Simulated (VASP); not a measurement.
# PbF2 (Fluorocronite): NMR shieldings, part 2 of 3

Aim: NMR shielding tensors and field gradients of PbF2 (Fluorocronite). The cell is of the fluorite type, one of the forms listed for this formula. The start is a cell from a database of measured crystal structures.

VASP 6.6.1, plane waves and PAW; the level of theory is named at each step.

So far. Step 2 (Ground state): The cell has a gap of 4.44 eV on this mesh and a pressure of +2.5 GPa, which holds the misfit of the given cell and coordinates with this functional, and any error of cutoff, mesh and data sets. Spin-orbit coupling is left out, which can shift or reorder these edges.

The database entry behind the starting cell differs from later determinations by our own check (0.1 to 0.3 % short, probably kX units), so it need not match the best structure at ambient conditions.

## 3. Shielding tensors

This step: chemical shifts by linear response (GIPAW), PBE; plane waves and PAW (Pb_d, F) (VASP 6.6.1).

LCHIMAG computes the induced currents by linear response. It needs tightly converged orbitals and a cutoff well above the default; LEFG adds the field gradients at no cost.

INCAR reads:

```
SYSTEM = PbF2
PREC = Accurate
ENCUT = 560
EDIFF = 1E-09
NELM = 100
ISMEAR = 0
SIGMA = 0.01
LREAL = .FALSE.
ALGO = Normal
GGA = PE
NBANDS = 20
LWAVE = .FALSE.
LCHARG = .FALSE.
KPAR = 2
LCHIMAG = .TRUE.
LEFG = .TRUE.
DQ = 0.001
ICHIBARE = 1
LNMR_SYM_RED = .TRUE.
```

POSCAR reads:

```
PbF2
1.0
    0.0000000000      2.9636600000      2.9636600000
    2.9636600000      0.0000000000      2.9636600000
    2.9636600000      2.9636600000      0.0000000000
Pb F
1 2
Direct
    0.0000000000      0.0000000000      0.0000000000
    0.7500000000      0.7500000000      0.7500000000
    0.2500000000      0.2500000000      0.2500000000
```

KPOINTS reads:

```
Automatic mesh
0
Gamma
6 6 6
0 0 0
```

PAW data sets: Pb_d and F (PBE family, release 64).

Run with:

```bash
$ mpirun -np 2 vasp_std
```

The program printed:

```text
[... set-up lines as in an earlier step ...]
 entering main loop
       N       E                     dE             d eps       ncg     rms          rms(c)
DAV:   1     0.320594645209E+03    0.32059E+03   -0.15285E+04   648   0.172E+03
DAV:   2     0.165999148203E+02   -0.30399E+03   -0.28746E+03   692   0.463E+02
DAV:   3    -0.151961396885E+02   -0.31796E+02   -0.31283E+02   748   0.155E+02
DAV:   4    -0.162382742583E+02   -0.10421E+01   -0.10413E+01   748   0.288E+01
DAV:   5    -0.162687247008E+02   -0.30450E-01   -0.30449E-01   796   0.510E+00    0.800E+00
DAV:   6    -0.143426436971E+02    0.19261E+01   -0.92530E+00   860   0.244E+01    0.267E+00
DAV:   7    -0.143396412478E+02    0.30024E-02   -0.44627E-01   656   0.426E+00    0.156E+00
DAV:   8    -0.143368330814E+02    0.28082E-02   -0.10042E-01   640   0.366E+00    0.519E-01
DAV:   9    -0.143339017036E+02    0.29314E-02   -0.18904E-02   824   0.105E+00    0.102E-01
DAV:  10    -0.143350499366E+02   -0.11482E-02   -0.14603E-03   644   0.343E-01    0.308E-02
DAV:  11    -0.143350409007E+02    0.90359E-05   -0.11607E-04   720   0.944E-02    0.943E-03
DAV:  12    -0.143350515837E+02   -0.10683E-04   -0.26975E-05   676   0.437E-02    0.854E-03
DAV:  13    -0.143350502289E+02    0.13548E-05   -0.85340E-06   876   0.289E-02    0.972E-04
DAV:  14    -0.143350502764E+02   -0.47590E-07   -0.43508E-07   676   0.535E-03    0.502E-04
DAV:  15    -0.143350502797E+02   -0.32296E-08   -0.13155E-08   720   0.100E-03    0.283E-04
DAV:  16    -0.143350502751E+02    0.45638E-08   -0.63642E-09   680   0.846E-04    0.366E-05
DAV:  17    -0.143350502799E+02   -0.48044E-08   -0.40257E-10   476   0.168E-04    0.123E-05
DAV:  18    -0.143350502827E+02   -0.27399E-08   -0.69697E-11   408   0.843E-05    0.439E-06
DAV:  19    -0.143350502825E+02    0.12187E-09   -0.24378E-11   368   0.669E-05
ion   1
     0.0000000    -0.0000000    -0.0000000     0.0000000     0.0000000     0.0000000
     0.0000688    -0.0000000    -0.0000000     0.0000000     0.0000000     0.0000000
     0.0000947    -0.0000000    -0.0000000     0.0000000     0.0000000     0.0000000
     0.0001304    -0.0000000    -0.0000000     0.0000000     0.0000000     0.0000000
     0.0001796    -0.0000000    -0.0000000     0.0000000     0.0000000     0.0000000

     0.0000000     0.0000000    -0.0000000     0.0000000    -0.0000000     0.0000000
     0.0000688     0.0000000    -0.0000000     0.0000000    -0.0000000     0.0000000
     0.0000947     0.0000000    -0.0000000     0.0000000    -0.0000000     0.0000000
     0.0001304     0.0000000    -0.0000000     0.0000000    -0.0000000     0.0000000
     0.0001796     0.0000000    -0.0000000     0.0000000    -0.0000000     0.0000000

ion   2
     0.0000000    -0.0000000    -0.0000000     0.0000000     0.0000000    -0.0000000
     0.0000310    -0.0000000    -0.0000000     0.0000000     0.0000000    -0.0000000
     0.0000427    -0.0000000    -0.0000000     0.0000000     0.0000000    -0.0000000
     0.0000588    -0.0000000    -0.0000000     0.0000000     0.0000000    -0.0000000
     0.0000810    -0.0000000    -0.0000000     0.0000000     0.0000000    -0.0000000

     0.0000000    -0.0000000    -0.0000000     0.0000000    -0.0000000    -0.0000000
     0.0000310    -0.0000000    -0.0000000     0.0000000    -0.0000000    -0.0000000
     0.0000427    -0.0000000    -0.0000000     0.0000000    -0.0000000    -0.0000000
     0.0000588    -0.0000000    -0.0000000     0.0000000    -0.0000000    -0.0000000
     0.0000810    -0.0000000    -0.0000000     0.0000000    -0.0000000    -0.0000000

ion   3
     0.0000000    -0.0000000    -0.0000000    -0.0000000     0.0000000     0.0000000
     0.0000310    -0.0000000    -0.0000000    -0.0000000     0.0000000     0.0000000
     0.0000427    -0.0000000    -0.0000000    -0.0000000     0.0000000     0.0000000
     0.0000588    -0.0000000    -0.0000000    -0.0000000     0.0000000     0.0000000
     0.0000810    -0.0000000    -0.0000000    -0.0000000     0.0000000     0.0000000

     0.0000000    -0.0000000    -0.0000000    -0.0000000     0.0000000     0.0000000
     0.0000310    -0.0000000    -0.0000000    -0.0000000     0.0000000     0.0000000
     0.0000427    -0.0000000    -0.0000000    -0.0000000     0.0000000     0.0000000
     0.0000588    -0.0000000    -0.0000000    -0.0000000     0.0000000     0.0000000
     0.0000810    -0.0000000    -0.0000000    -0.0000000     0.0000000     0.0000000

   1 F= -.14335050E+02 E0= -.14335050E+02  d E =-.523359E-25
DAV:   1    -0.210731894044E+03   -0.21073E+03    0.00000E+00     0   0.000E+00
DAV:   2    -0.210731894044E+03    0.00000E+00    0.00000E+00     0   0.000E+00
BDIR= 1  IDIR= 2  IQ= -1
DAV:   1    -0.421460885861E+03   -0.42146E+03   -0.29642E-02   832   0.118E+00
DAV:   2    -0.421461000484E+03   -0.11462E-03   -0.11462E-03   676   0.265E-01
DAV:   3    -0.421461001916E+03   -0.14320E-05   -0.14320E-05   852   0.331E-02
DAV:   4    -0.421461001976E+03   -0.59863E-07   -0.59940E-07   820   0.610E-03
DAV:   5    -0.421461001977E+03   -0.11943E-08   -0.11107E-08   672   0.558E-04
DAV:   6    -0.421461001977E+03    0.16746E-09   -0.20699E-10   464   0.100E-04
       N       E                     dE             d eps       ncg     rms
RMM:   1    -0.923971455715E+02   -0.92397E+02   -0.13815E+02   910   0.945E+01
RMM:   2    -0.986232587568E+02   -0.62261E+01   -0.27577E+01  1159   0.234E+01
RMM:   3    -0.991669174259E+02   -0.54366E+00   -0.16973E+00  1178   0.541E+00
RMM:   4    -0.992179938106E+02   -0.51076E-01   -0.16227E-01  1208   0.152E+00
RMM:   5    -0.992242340423E+02   -0.62402E-02   -0.17712E-02  1203   0.420E-01
RMM:   6    -0.992246876282E+02   -0.45359E-03   -0.11415E-03  1245   0.119E-01
RMM:   7    -0.992247327359E+02   -0.45108E-04   -0.15022E-04  1235   0.343E-02
RMM:   8    -0.992247377879E+02   -0.50520E-05   -0.16340E-05  1238   0.109E-02
RMM:   9    -0.992247383272E+02   -0.53926E-06   -0.14318E-06  1189   0.305E-03
RMM:  10    -0.992247383851E+02   -0.57929E-07   -0.16072E-07  1086   0.962E-04
RMM:  11    -0.992247383916E+02   -0.64499E-08   -0.17824E-08   890   0.311E-04
RMM:  12    -0.992247383926E+02   -0.10098E-08   -0.35027E-09   644   0.127E-04
RMM:  13    -0.992247383927E+02   -0.15064E-09   -0.40297E-10   551   0.750E-05
BDIR= 1  IDIR= 2  IQ=  0
DAV:   1    -0.421463783445E+03   -0.42146E+03   -0.46152E-12   344   0.314E-05
DAV:   2    -0.421463783445E+03   -0.54797E-10    0.23924E-12   332   0.147E-05
       N       E                     dE             d eps       ncg     rms
RMM:   1    -0.924292533774E+02   -0.92429E+02   -0.13860E+02   911   0.946E+01
RMM:   2    -0.986210459570E+02   -0.61918E+01   -0.27400E+01  1146   0.231E+01
[...]
RMM:   9    -0.983530306324E+02   -0.42946E-06   -0.13446E-06  1237   0.293E-03
RMM:  10    -0.983530306971E+02   -0.64747E-07   -0.20830E-07  1170   0.946E-04
RMM:  11    -0.983530307062E+02   -0.90290E-08   -0.30811E-08   951   0.311E-04
RMM:  12    -0.983530307070E+02   -0.86490E-09   -0.28094E-09   683   0.110E-04
BDIR= 3  IDIR= 1  IQ=  0
DAV:   1    -0.421463783445E+03   -0.42146E+03   -0.45414E-12   344   0.314E-05
DAV:   2    -0.421463783445E+03   -0.12278E-10    0.36342E-12   332   0.147E-05
       N       E                     dE             d eps       ncg     rms
RMM:   1    -0.913709778333E+02   -0.91371E+02   -0.13774E+02   914   0.989E+01
RMM:   2    -0.975860521643E+02   -0.62151E+01   -0.28476E+01  1176   0.231E+01
RMM:   3    -0.982598405333E+02   -0.67379E+00   -0.25791E+00  1219   0.568E+00
RMM:   4    -0.983396157934E+02   -0.79775E-01   -0.21231E-01  1203   0.162E+00
RMM:   5    -0.983474322331E+02   -0.78164E-02   -0.22253E-02  1218   0.442E-01
RMM:   6    -0.983481615178E+02   -0.72928E-03   -0.17202E-03  1204   0.124E-01
RMM:   7    -0.983482395684E+02   -0.78051E-04   -0.31802E-04  1215   0.364E-02
RMM:   8    -0.983482452327E+02   -0.56643E-05   -0.10180E-05  1215   0.941E-03
RMM:   9    -0.983482456517E+02   -0.41905E-06   -0.12647E-06  1168   0.282E-03
RMM:  10    -0.983482457132E+02   -0.61497E-07   -0.20217E-07  1066   0.926E-04
RMM:  11    -0.983482457220E+02   -0.87784E-08   -0.30071E-08   857   0.300E-04
RMM:  12    -0.983482457228E+02   -0.80014E-09   -0.25937E-09   607   0.106E-04
BDIR= 3  IDIR= 1  IQ=  1
DAV:   1    -0.421461641301E+03   -0.42146E+03   -0.30737E-02   844   0.119E+00
DAV:   2    -0.421461758874E+03   -0.11757E-03   -0.11757E-03   696   0.271E-01
DAV:   3    -0.421461760361E+03   -0.14874E-05   -0.14874E-05   840   0.331E-02
DAV:   4    -0.421461760424E+03   -0.62264E-07   -0.62315E-07   824   0.619E-03
DAV:   5    -0.421461760424E+03   -0.96588E-09   -0.94456E-09   656   0.562E-04
       N       E                     dE             d eps       ncg     rms
RMM:   1    -0.913663507244E+02   -0.91366E+02   -0.13776E+02   914   0.989E+01
RMM:   2    -0.975715123978E+02   -0.62052E+01   -0.28469E+01  1189   0.232E+01
RMM:   3    -0.982543183586E+02   -0.68281E+00   -0.25892E+00  1221   0.572E+00
RMM:   4    -0.983343955352E+02   -0.80077E-01   -0.21380E-01  1222   0.164E+00
RMM:   5    -0.983422769518E+02   -0.78814E-02   -0.22378E-02  1233   0.446E-01
RMM:   6    -0.983430109128E+02   -0.73396E-03   -0.17362E-03  1247   0.126E-01
RMM:   7    -0.983430898886E+02   -0.78976E-04   -0.32183E-04  1246   0.367E-02
RMM:   8    -0.983430956092E+02   -0.57206E-05   -0.10277E-05  1256   0.940E-03
RMM:   9    -0.983430960319E+02   -0.42275E-06   -0.12767E-06  1235   0.285E-03
RMM:  10    -0.983430960938E+02   -0.61944E-07   -0.20419E-07  1171   0.933E-04
RMM:  11    -0.983430961027E+02   -0.88837E-08   -0.30534E-08   941   0.303E-04
RMM:  12    -0.983430961036E+02   -0.82844E-09   -0.27035E-09   679   0.107E-04
BDIR= 3  IDIR= 2  IQ= -1
DAV:   1    -0.421460885861E+03   -0.42146E+03   -0.29642E-02   832   0.118E+00
DAV:   2    -0.421461000484E+03   -0.11462E-03   -0.11462E-03   676   0.265E-01
DAV:   3    -0.421461001916E+03   -0.14320E-05   -0.14320E-05   852   0.331E-02
DAV:   4    -0.421461001976E+03   -0.59949E-07   -0.59940E-07   820   0.610E-03
DAV:   5    -0.421461001977E+03   -0.10765E-08   -0.11105E-08   672   0.558E-04
DAV:   6    -0.421461001977E+03   -0.16712E-10   -0.20511E-10   464   0.100E-04
       N       E                     dE             d eps       ncg     rms
RMM:   1    -0.923221911072E+02   -0.92322E+02   -0.14299E+02   906   0.990E+01
RMM:   2    -0.988034413698E+02   -0.64813E+01   -0.29810E+01  1181   0.236E+01
RMM:   3    -0.993926930982E+02   -0.58925E+00   -0.22773E+00  1211   0.556E+00
RMM:   4    -0.994614312731E+02   -0.68738E-01   -0.19975E-01  1225   0.161E+00
RMM:   5    -0.994690393255E+02   -0.76081E-02   -0.22022E-02  1213   0.431E-01
RMM:   6    -0.994695812178E+02   -0.54189E-03   -0.11815E-03  1248   0.116E-01
RMM:   7    -0.994696282074E+02   -0.46990E-04   -0.16491E-04  1225   0.323E-02
RMM:   8    -0.994696316835E+02   -0.34760E-05   -0.74302E-06  1245   0.914E-03
RMM:   9    -0.994696319889E+02   -0.30543E-06   -0.94594E-07  1204   0.260E-03
RMM:  10    -0.994696320255E+02   -0.36608E-07   -0.11623E-07  1154   0.835E-04
RMM:  11    -0.994696320311E+02   -0.55566E-08   -0.17790E-08   918   0.260E-04
RMM:  12    -0.994696320317E+02   -0.61129E-09   -0.18199E-09   658   0.102E-04
BDIR= 3  IDIR= 2  IQ=  0
DAV:   1    -0.421463783445E+03   -0.42146E+03   -0.41235E-12   344   0.314E-05
DAV:   2    -0.421463783445E+03   -0.60481E-10    0.37412E-12   332   0.147E-05
       N       E                     dE             d eps       ncg     rms
RMM:   1    -0.923265764817E+02   -0.92327E+02   -0.14296E+02   906   0.990E+01
RMM:   2    -0.988180402331E+02   -0.64915E+01   -0.29955E+01  1172   0.235E+01
RMM:   3    -0.993979702136E+02   -0.57993E+00   -0.22629E+00  1209   0.552E+00
RMM:   4    -0.994660800060E+02   -0.68110E-01   -0.19700E-01  1201   0.159E+00
RMM:   5    -0.994736167822E+02   -0.75368E-02   -0.21884E-02  1198   0.427E-01
RMM:   6    -0.994741559971E+02   -0.53921E-03   -0.11753E-03  1209   0.115E-01
RMM:   7    -0.994742023147E+02   -0.46318E-04   -0.16278E-04  1199   0.320E-02
RMM:   8    -0.994742057475E+02   -0.34328E-05   -0.73967E-06  1220   0.899E-03
RMM:   9    -0.994742060494E+02   -0.30194E-06   -0.91482E-07  1143   0.259E-03
RMM:  10    -0.994742060882E+02   -0.38814E-07   -0.13124E-07  1068   0.855E-04
RMM:  11    -0.994742060946E+02   -0.63393E-08   -0.20583E-08   841   0.269E-04
RMM:  12    -0.994742060952E+02   -0.66149E-09   -0.17274E-09   598   0.101E-04
BDIR= 3  IDIR= 2  IQ=  1
DAV:   1    -0.421466402250E+03   -0.42147E+03   -0.29630E-02   824   0.118E+00
DAV:   2    -0.421466516939E+03   -0.11469E-03   -0.11469E-03   688   0.265E-01
DAV:   3    -0.421466518365E+03   -0.14259E-05   -0.14260E-05   856   0.327E-02
DAV:   4    -0.421466518419E+03   -0.54008E-07   -0.53943E-07   832   0.555E-03
DAV:   5    -0.421466518419E+03   -0.26841E-09   -0.35380E-09   656   0.388E-04
       N       E                     dE             d eps       ncg     rms
RMM:   1    -0.923053808827E+02   -0.92305E+02   -0.14268E+02   905   0.989E+01
RMM:   2    -0.988111556661E+02   -0.65058E+01   -0.30041E+01  1183   0.237E+01
RMM:   3    -0.994026153513E+02   -0.59146E+00   -0.22697E+00  1210   0.557E+00
RMM:   4    -0.994704887947E+02   -0.67873E-01   -0.19470E-01  1224   0.160E+00
RMM:   5    -0.994779104400E+02   -0.74216E-02   -0.21608E-02  1216   0.429E-01
RMM:   6    -0.994784482000E+02   -0.53776E-03   -0.11751E-03  1245   0.115E-01
RMM:   7    -0.994784940935E+02   -0.45893E-04   -0.16151E-04  1223   0.323E-02
RMM:   8    -0.994784975869E+02   -0.34934E-05   -0.76621E-06  1250   0.909E-03
RMM:   9    -0.994784979032E+02   -0.31631E-06   -0.10036E-06  1214   0.270E-03
RMM:  10    -0.994784979459E+02   -0.42641E-07   -0.13995E-07  1155   0.875E-04
RMM:  11    -0.994784979526E+02   -0.67553E-08   -0.21836E-08   925   0.279E-04
RMM:  12    -0.994784979534E+02   -0.74650E-09   -0.19678E-09   659   0.104E-04
       N       E                     dE             d eps       ncg     rms
RLQ:   1    -0.630210922515E+01   -0.63021E+01   -0.48391E+02   764   0.266E+02
RLQ:   2    -0.663389938899E+01   -0.33179E+00   -0.10671E+00  1063   0.339E+00
RLQ:   3    -0.665561527206E+01   -0.21716E-01   -0.64370E-02  1054   0.900E-01
RLQ:   4    -0.665738725564E+01   -0.17720E-02   -0.39725E-03  1065   0.208E-01
RLQ:   5    -0.665752206021E+01   -0.13480E-03   -0.33098E-04  1060   0.566E-02
RLQ:   6    -0.665753654074E+01   -0.14481E-04   -0.38410E-05  1044   0.172E-02
RLQ:   7    -0.665753829394E+01   -0.17532E-05   -0.73002E-06  1017   0.524E-03
RLQ:   8    -0.665753845461E+01   -0.16067E-06   -0.31848E-07   918   0.147E-03
RLQ:   9    -0.665753846758E+01   -0.12969E-07   -0.45899E-08   759   0.503E-04
RLQ:  10    -0.665753846968E+01   -0.21056E-08   -0.62358E-09   582   0.188E-04
RLQ:  11    -0.665753846996E+01   -0.28088E-09   -0.10357E-09   447   0.883E-05
```

The job ended after 1.7 min (2 MPI ranks of Intel Xeon Platinum 8559C (Emerald Rapids), shared host; peak memory 0.47 GiB).

OUTCAR, selected parts (step 3):

```text
The static configuration has the point symmetry O_h .

 Found     16 irreducible k-points:

   ENCUT  =  560.0 eV  41.16 Ry    6.42 a.u.   8.09  8.09  8.09*2*pi/ulx,y,z

   NELECT =      28.0000    total number of electrons

  Total        0.8187226      0.8187226      0.8187226      0.0000000      0.0000000     -0.0000000
  in kB       25.1960354     25.1960354     25.1960354      0.0000000      0.0000000     -0.0000000
  external PRESSURE =      25.1960354 kB  Pullay stress =       0.0000000 kB

  energy-cutoff  :      560.00
  volume of cell :       52.06
      direct lattice vectors                 reciprocal lattice vectors
     0.000000000  2.963660000  2.963660000    -0.168710311  0.168710311  0.168710311
     2.963660000  0.000000000  2.963660000     0.168710311 -0.168710311  0.168710311
     2.963660000  2.963660000  0.000000000     0.168710311  0.168710311 -0.168710311

 POSITION                                       TOTAL-FORCE (eV/Angst)
 -----------------------------------------------------------------------------------
      0.00000      0.00000      0.00000        -0.000000     -0.000000      0.000000
      4.44549      4.44549      4.44549         0.000000      0.000000      0.000000
      1.48183      1.48183      1.48183        -0.000000     -0.000000     -0.000000
 -----------------------------------------------------------------------------------
    total drift:                                0.000000     -0.000000      0.000000

 Electric field gradients after diagonalization (V/A^2)
 (convention: |V_zz| > |V_xx| > |V_yy|)
----------------------------------------------------------------------
 ion       V_xx      V_yy      V_zz     asymmetry (V_yy - V_xx)/ V_zz
----------------------------------------------------------------------
   1       0.001     0.001    -0.002       0.000
   2      -0.002    -0.002     0.004       0.000
   3      -0.002    -0.002     0.004       0.000
----------------------------------------------------------------------

  ORBITAL MAGNETIC SUSCEPTIBILITY, excluding core contribution
 -------------------------------------------------------------
  Approximate magnetic susceptibility, pGv (10^-6 cm^3/mole)
     1        -25.605584         -0.000000          0.000000
     2         -0.000000        -25.605584         -0.000000
     3         -0.000000         -0.000000        -25.605584
 -------------------------------------------------------------
  Approximate magnetic susceptibility, vGv (10^-6 cm^3/mole)
     1        -23.430709          0.000000         -0.000000
     2         -0.000000        -23.430709         -0.000000
     3          0.000000          0.000000        -23.430709

  CSA tensor (J. Mason, Solid State Nucl. Magn. Reson. 2, 285 (1993))
  for chemical shielding  (including the isotropic core contribution)

  BDIR labels direction of applied magnetic field (i.e. B0)
  For BDIR==1, B0 along x-axis, etc.
  Induced field listed along cartesian directions for each BDIR
 ------------------------------------------------------------------------------------------
                 EXCLUDING G=0 CONTRIBUTION              INCLUDING G=0 CONTRIBUTION
 ------------------------------------------------------------------------------------------
  ion  BDIR            X           Y           Z                X           Y           Z
          (   iso_shield        span        skew ) (   iso_shield        span        skew )
 ------------------------------------------------------------------------------------------
    1     1    8379.8440     -0.0000      0.0000        8390.0538     -0.0000      0.0000
          2      -0.0000   8379.8440      0.0000          -0.0000   8390.0538      0.0000
          3       0.0000      0.0000   8379.8440           0.0000      0.0000   8390.0538
          (    8379.8440      0.0000      0.0000 ) (    8390.0538      0.0000      0.0000 )

    2     1     159.9833      0.0000      0.0000         170.1930      0.0000      0.0000
          2       0.0000    159.9833     -0.0000           0.0000    170.1930     -0.0000
          3      -0.0000      0.0000    159.9833          -0.0000      0.0000    170.1930
          (     159.9833      0.0000      0.0000 ) (     170.1930      0.0000      0.0000 )

    3     1     159.9833     -0.0000      0.0000         170.1930     -0.0000      0.0000
          2       0.0000    159.9833     -0.0000           0.0000    170.1930     -0.0000
          3      -0.0000      0.0000    159.9833          -0.0000      0.0000    170.1930
          (     159.9833      0.0000      0.0000 ) (     170.1930      0.0000      0.0000 )
 ------------------------------------------------------------------------------------------

[... 6 parts as in an earlier step ...]

[... 1 further part left out ...]
```

Spin-orbit coupling is left out, which changes shieldings on and beside heavy atoms by much.

This step gave:

```
free energy (TOTEN) : -14.34 eV
pressure            : 2.520 GPa
```

Valence and core; the G = 0 term is that of a spherical sample. NMR shielding, by row:

| atom | isotropic shielding (ppm) | span (ppm) | skew | isotropic shielding without the G = 0 term (ppm) |
| --- | --- | --- | --- | --- |
| Pb1 | 8390 | 0 | - | 8380 |
| F2 | 170.2 | 0 | - | 160 |
| F3 | 170.2 | 0 | - | 160 |

Electric field gradients, by row:

| atom | Vxx (V/Å²) | Vyy (V/Å²) | Vzz (V/Å²) | asymmetry |
| --- | --- | --- | --- | --- |
| Pb1 | 0.001 | 0.001 | -0.002 | - |
| F2 | -0.002 | -0.002 | 0.004 | - |
| F3 | -0.002 | -0.002 | 0.004 | - |

(Part 2 of 3 ends here.)

[Lines on the potential files, build, host, timing and source positions are cut from VASP's logs without a mark.]

[Logs are printed without paths, hosts, clocks, repeated set-up lines and the standing remarks that a program may print on its own settings, such as how far it seeks lower states.]

[Hosts, paths, dates, database ids (printed as entryN), source tags and the programs' standing remarks are cut or masked in the printed files.]
